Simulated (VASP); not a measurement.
# YSe (Fm-3m) in VASP: single point with PBEsol

Aim: the single point of YSe with PBEsol.

All numbers are computed with VASP 6.6.1; they aren't measurements. Logs are shortened: lines on timing, memory, paths and dates and some standing lists are left out, and cuts for length are marked.

## (1) The cell of the first run

Symmetry: Fm-3m, No. 225, cubic system. Conventional cell: a = 5.705 Å, b = 5.705 Å, c = 5.705 Å, α = 90.00°, β = 90.00°, γ = 90.00°. Se (site symmetry m-3m) has 6 Y at 2.85 Å within 3.8 Å. Y (site symmetry m-3m) has 6 Se at 2.85 Å within 3.8 Å.

## (2) Single point, PBEsol

POSCAR reads:

```
YSe
1.0
    0.0000000000      2.8524950000      2.8524950000
    2.8524950000      0.0000000000      2.8524950000
    2.8524950000      2.8524950000      0.0000000000
Se Y
1 1
Direct
    0.5000000000      0.5000000000      0.5000000000
    0.0000000000      0.0000000000      0.0000000000
```

INCAR.step1 reads:

```
PREC = Accurate ; ENCUT = 520
EDIFF = 1E-6 ; ISMEAR = -1
SIGMA = 0.1 ; LREAL = False
LASPH = True ; NELM = 100
ALGO = Normal ; ISIF = 2
LWAVE = False ; LCHARG = True
LMAXMIX = 4 ; GGA = PS
NBANDS = 16
```

KPOINTS.step1 reads:

```
regular mesh
0
Gamma
  10 10 10
```

INCAR.step2 reads:

```
PREC = Accurate ; ENCUT = 520
EDIFF = 1E-6 ; ISMEAR = -5
SIGMA = 0.1 ; LREAL = False
LASPH = True ; NELM = 100
ALGO = Normal ; ISIF = 2
LWAVE = False ; LCHARG = False
LMAXMIX = 4 ; GGA = PS
LORBIT = 11 ; NEDOS = 1001
ICHARG = 11
```

KPOINTS.step2 reads:

```
regular mesh
0
Gamma
  15 15 15
```

Potentials or basis: VASP PAW PBE potentials, release 64 (Se, Y_sv).

On the command line:

```
cat potpaw_PBE.64/Se/POTCAR potpaw_PBE.64/Y_sv/POTCAR > POTCAR
cp INCAR.step1 INCAR
cp KPOINTS.step1 KPOINTS
mpirun -np 1 vasp_std > vasp.out
cp INCAR.step2 INCAR
cp KPOINTS.step2 KPOINTS
mpirun -np 1 vasp_std > vasp.out
```

OUTCAR:

```text
PREC = Accurate
   ENCUT = 520
   EDIFF = 1E-6
   ISMEAR = -5
   LREAL = False
   LASPH = True
   NELM = 100
   ISIF = 2
   GGA = PS
   LORBIT = 11
   ICHARG = 11

 ion  position               nearest neighbor table
   1  0.500  0.500  0.500-   2 2.85   2 2.85   2 2.85   2 2.85   2 2.85   2 2.85
   2  0.000  0.000  0.000-   1 2.85   1 2.85   1 2.85   1 2.85   1 2.85   1 2.85

  LATTYP: Found a face centered cubic cell.
 ALAT       =     5.7049900000

  Lattice vectors:

 A1 = (   0.0000000000,   2.8524950000,   2.8524950000)
 A2 = (   2.8524950000,   0.0000000000,   2.8524950000)
 A3 = (   2.8524950000,   2.8524950000,   0.0000000000)

Analysis of symmetry for initial positions (statically):
=====================================================================
 Subroutine PRICEL returns:
 Original cell was already a primitive cell.

 Routine SETGRP: Setting up the symmetry group for a
 face centered cubic supercell.

 Subroutine GETGRP returns: Found 48 space group operations
 (whereof 48 operations were pure point group operations)
 out of a pool of 48 trial point group operations.

The static configuration has the point symmetry O_h .

Analysis of symmetry for dynamics (positions and initial velocities):
=====================================================================
 Subroutine PRICEL returns:
 Original cell was already a primitive cell.

 Routine SETGRP: Setting up the symmetry group for a
 face centered cubic supercell.

 Subroutine GETGRP returns: Found 48 space group operations
 (whereof 48 operations were pure point group operations)
 out of a pool of 48 trial point group operations.

The dynamic configuration has the point symmetry O_h .

 Subroutine INISYM returns: Found 48 space group operations
 (whereof 48 operations are pure point group operations),
 and found     1 'primitive' translations

----------------------------------------------------------------------------------------

                                     Primitive cell

  volume of cell :      46.4200

  direct lattice vectors                    reciprocal lattice vectors
     0.000000000  2.852495000  2.852495000    -0.175285145  0.175285145  0.175285145
     2.852495000  0.000000000  2.852495000     0.175285145 -0.175285145  0.175285145
     2.852495000  2.852495000  0.000000000     0.175285145  0.175285145 -0.175285145

  length of vectors
     4.034037116  4.034037116  4.034037116     0.303602777  0.303602777  0.303602777

  position of ions in fractional coordinates (direct lattice)
     0.500000000  0.500000000  0.500000000
     0.000000000  0.000000000  0.000000000

  ion indices of the primitive-cell ions
   primitive index   ion index
                 1           1
                 2           2

----------------------------------------------------------------------------------------

 KPOINTS: regular mesh

Automatic generation of k-mesh.
 Grid dimensions read from file:
 generate k-points for:   15   15   15

 Generating k-lattice:

  Cartesian coordinates                     Fractional coordinates (reciprocal lattice)
    -0.011685676  0.011685676  0.011685676     0.066666667  0.000000000  0.000000000
     0.011685676 -0.011685676  0.011685676     0.000000000  0.066666667  0.000000000
     0.011685676  0.011685676 -0.011685676     0.000000000  0.000000000  0.066666667

  Length of vectors
     0.020240185  0.020240185  0.020240185

  Shift w.r.t. Gamma in fractional coordinates (k-lattice)
     0.000000000  0.000000000  0.000000000

 TETIRR: Found    484 inequivalent tetrahedra from    20250

 Subroutine IBZKPT returns following result:
 ===========================================

 Found    120 irreducible k-points:

 Following reciprocal coordinates:
            Coordinates               Weight
  0.000000  0.000000  0.000000      1.000000
  0.066667  0.000000  0.000000      8.000000
  0.133333  0.000000  0.000000      8.000000
  0.200000  0.000000  0.000000      8.000000
  0.266667  0.000000  0.000000      8.000000
  0.333333  0.000000  0.000000      8.000000
[... 16 lines left out ...]
  0.133333  0.133333  0.000000      6.000000
  0.200000  0.133333  0.000000     24.000000
 [... further k-points ...]
   k-points           NKPTS =    120   k-points in BZ     NKDIM =    120   number of bands    NBANDS=     12
   number of dos      NEDOS =   1001   number of ions     NIONS =      2
   total plane-waves  NPLWV =  27000
   dimension x,y,z NGX =    30 NGY =   30 NGZ =   30
   dimension x,y,z NGXF=    60 NGYF=   60 NGZF=   60
   ions per type =               1   1
   NGX,Y,Z   is equivalent  to a cutoff of  12.36, 12.36, 12.36 a.u.
   NGXF,Y,Z  is equivalent  to a cutoff of  24.73, 24.73, 24.73 a.u.
 SYSTEM =  unknown system
   PREC   = accura    normal or accurate (medium, high low for compatibility)
   ISTART =      0    job   : 0-new  1-cont  2-samecut
   ICHARG =     11    charge: 1-file 2-atom 10-const
   ISPIN  =      1    spin polarized calculation?
   LNONCOLLINEAR =      F non collinear calculations
   LSORBIT =      F    spin-orbit coupling
   LASPH  =      T    aspherical Exc in radial PAW
   ENCUT  =  520.0 eV  38.22 Ry    6.18 a.u.   7.50  7.50  7.50*2*pi/ulx,y,z
   NELM   =    100;   NELMIN=  2; NELMDL=  0     # of ELM steps
   EDIFF  = 0.1E-05   stopping-criterion for ELM
   LREAL  =      F    real-space projection
   EDIFFG = 0.1E-04   stopping-criterion for IOM
   NSW    =      0    number of steps for IOM
   IBRION =     -1    ionic relax: 0-MD 1-quasi-New 2-CG
   NFREE  =      0    steps in history (QN), initial steepest desc. (CG)
   ISIF   =      2    stress and relaxation
   ISYM   =      2    0-nonsym 1-usesym 2-fastsym
   POTIM  = 0.5000    time-step for ionic-motion
   TEBEG  =    0.0;   TEEND  =   0.0 temperature during run
   PSTRESS=    0.0 pullay stress
   NELECT =      17.0000    total number of electrons
   NUPDOWN=      -1.0000    fix difference up-down
   EMIN   =  10.00;   EMAX   =-10.00  energy-range for DOS
   EFERMI =   0.00;   METHOD = LEGACY
   ISMEAR =    -5;   SIGMA  =   0.10  broadening in eV -4-tet -1-fermi 0-gaus
   EFERMI_NEDOS =   21; number of points for ismear=-14 and -15
   IALGO  =     38    algorithm
   IMIX   =      4    mixing-type and parameters
     AMIX     =   0.40;   BMIX     =  1.00
     AMIX_MAG =   1.60;   BMIX_MAG =  1.00
  volume/ion in A,a.u.               =      23.21       156.63
  Fermi-wavevector in a.u.,A,eV,Ry     =   1.171268  2.213375 18.665405  1.371869
  Thomas-Fermi vector in A             =   2.307714
   LORBIT       =     11    0 simple, 1 ext, 2 COOP (PROOUT), +10 PAW based schemes
   GGA     = PS    functional components
   LHFCALC =     F    Hartree Fock is set to
   AEXX    =    0.0000 exact exchange contribution
   IVDW    =     0    specifies the selected vdW correction
   LEPSILON=     F    determine dielectric tensor
   LRPA    =     F    only Hartree local field effects (RPA)
 non-spin polarized calculation
 Fermi weights with tetrahedron method with Bloechl corrections
  energy-cutoff  :      520.00
  volume of cell :       46.42
 maximum number of plane-waves:      1272
 NGX is ok and might be reduce to    30

 number of electron      17.0000002 magnetization

 Free energy of the ion-electron system (eV)
  ---------------------------------------------------
  ext. energy  EPLUGINS =         0.00000000
  ---------------------------------------------------
  free energy    TOTEN  =       -14.38564855 eV

  energy without entropy =      -14.38564855  energy(sigma->0) =      -14.38564855

 E-fermi :   6.0107     XC(G=0): -10.4250

 val. band max:        6.0149850466   @ k =   0.0667   0.0667   0.0000
 cond. band min:       6.0149851402   @ k =   0.0667   0.0667   0.0000
 fundamental gap:      0.0000000936
 Fermi energy:         6.0107086510

 k-point     1 :       0.0000    0.0000    0.0000
  band No.  band energies     occupation
      1     -37.4958      2.00000
      2     -17.4876      2.00000
      3     -17.4876      2.00000
      4     -17.4876      2.00000
      5      -9.2089      2.00000
      6       3.0150      2.00000
      7       3.0150      2.00000
      8       3.0150      2.00000
      9       5.7659      2.00000
     10       5.7659      2.00074
     11       5.7659      2.00074
     12       6.5659      0.00000

 k-point     2 :       0.0667    0.0000    0.0000
  band No.  band energies     occupation
      1     -37.4951      2.00000
      2     -17.5019      2.00000
      3     -17.4885      2.00000
      4     -17.4885      2.00000
      5      -9.1652      2.00000
      6       2.6874      2.00000
      7       2.8637      2.00000
      8       2.8637      2.00000
      9       5.8353      2.00000
     10       5.8553      2.04723
     11       5.8553      1.71469
     12       6.7835      0.00000

 k-point     3 :       0.1333    0.0000    0.0000
  band No.  band energies     occupation
      1     -37.4929      2.00000
      2     -17.5419      2.00000
      3     -17.4908      2.00000
      4     -17.4908      2.00000
      5      -9.0401      2.00000
      6       1.9709      2.00000
      7       2.5099      2.00000
      8       2.5099      2.00000
      9       5.9274      1.99529
     10       6.0853      0.14377
     11       6.0853      0.04792
     12       7.3688      0.00000
[... 286 lines left out ...]
 k-point    23 :       0.1333    0.1333    0.0000
  band No.  band energies     occupation
      1     -37.4919      2.00000
      2     -17.5375      2.00000
      3     -17.5020      2.00000
      4     -17.5020      2.00000
      5      -9.0017      2.00000
      6       1.5208      2.00000
      7       2.6690      2.00000
      8       2.6690      2.00000
      9       5.3023      2.00000
     10       6.6456      0.00000
     11       6.6456      0.00000
     12       6.7247      0.00000

 k-point    24 :       0.2000    0.1333    0.0000
  band No.  band energies     occupation
      1     -37.4895      2.00000
      2     -17.5733      2.00000
      3     -17.5088      2.00000
      4     -17.5055      2.00000
      5      -8.8818      2.00000
      6       1.0483      2.00000
      7       2.3929      2.00000
      8       2.4623      2.00000
      9       5.2371      2.00000
     10       6.8140      0.00000
     11       6.8741      0.00000
     12       7.2299      0.00000

 [... further k-points ...]

------------------------ aborting loop because EDIFF is reached ----------------------------------------

  FORCE on cell =-STRESS in cart. coord.  units (eV):
  Direction    XX          YY          ZZ          XY          YZ          ZX
  --------------------------------------------------------------------------------------
  -------------------------------------------------------------------------------------
  Total       -0.1977002     -0.1977002     -0.1977002      0.0000000      0.0000000     -0.0000000
  in kB       -6.8235901     -6.8235901     -6.8235901      0.0000000      0.0000000     -0.0000000
  external PRESSURE =      -6.8235901 kB  Pullay stress =       0.0000000 kB

 VOLUME and BASIS-vectors are now :
 -----------------------------------------------------------------------------
  energy-cutoff  :      520.00
  volume of cell :       46.42
      direct lattice vectors                 reciprocal lattice vectors
     0.000000000  2.852495000  2.852495000    -0.175285145  0.175285145  0.175285145
     2.852495000  0.000000000  2.852495000     0.175285145 -0.175285145  0.175285145
     2.852495000  2.852495000  0.000000000     0.175285145  0.175285145 -0.175285145

 POSITION                                       TOTAL-FORCE (eV/Angst)
 -----------------------------------------------------------------------------------
      2.85249      2.85249      2.85249        -0.000000      0.000000     -0.000000
      0.00000      0.00000      0.00000         0.000000     -0.000000      0.000000
 -----------------------------------------------------------------------------------
    total drift:                               -0.000000     -0.000000      0.000000

  FREE ENERGIE OF THE ION-ELECTRON SYSTEM (eV)
  ---------------------------------------------------
  free  energy   TOTEN  =       -14.3856485471 eV

  energy  without entropy=      -14.3856485471  energy(sigma->0) =      -14.38564855

 total charge

# of ion       s       p       d       f       tot
--------------------------------------------------
    1        1.430   2.479   0.046   0.000   3.955
    2        2.150   6.296   1.111   0.053   9.609
--------------------------------------------------
tot          3.579   8.775   1.156   0.053  13.564
```

Wall time 96 s (1 thread of AMD EPYC 7R43 (Zen 3), shared host); peak memory 0.2 GiB.

What came out:

* Valence electrons inside the program's atomic spheres: Se 3.96; Y 9.61

Levels at points of the mesh, in eV from the Fermi level:
| k point | band 5 | band 6 | band 7 | band 8 | band 9 | band 10 | band 11 | band 12 |
| --- | --- | --- | --- | --- | --- | --- | --- | --- |
| (0.00, 0.00, 0.00) | -15.22 | -3.00 | -3.00 | -3.00 | -0.24 | -0.24 | -0.24 | 0.56 |

Caveat: the PAW data sets were made with another functional, which shifts forces and pressure a little; tetrahedron occupations give inexact forces and stress in metals.
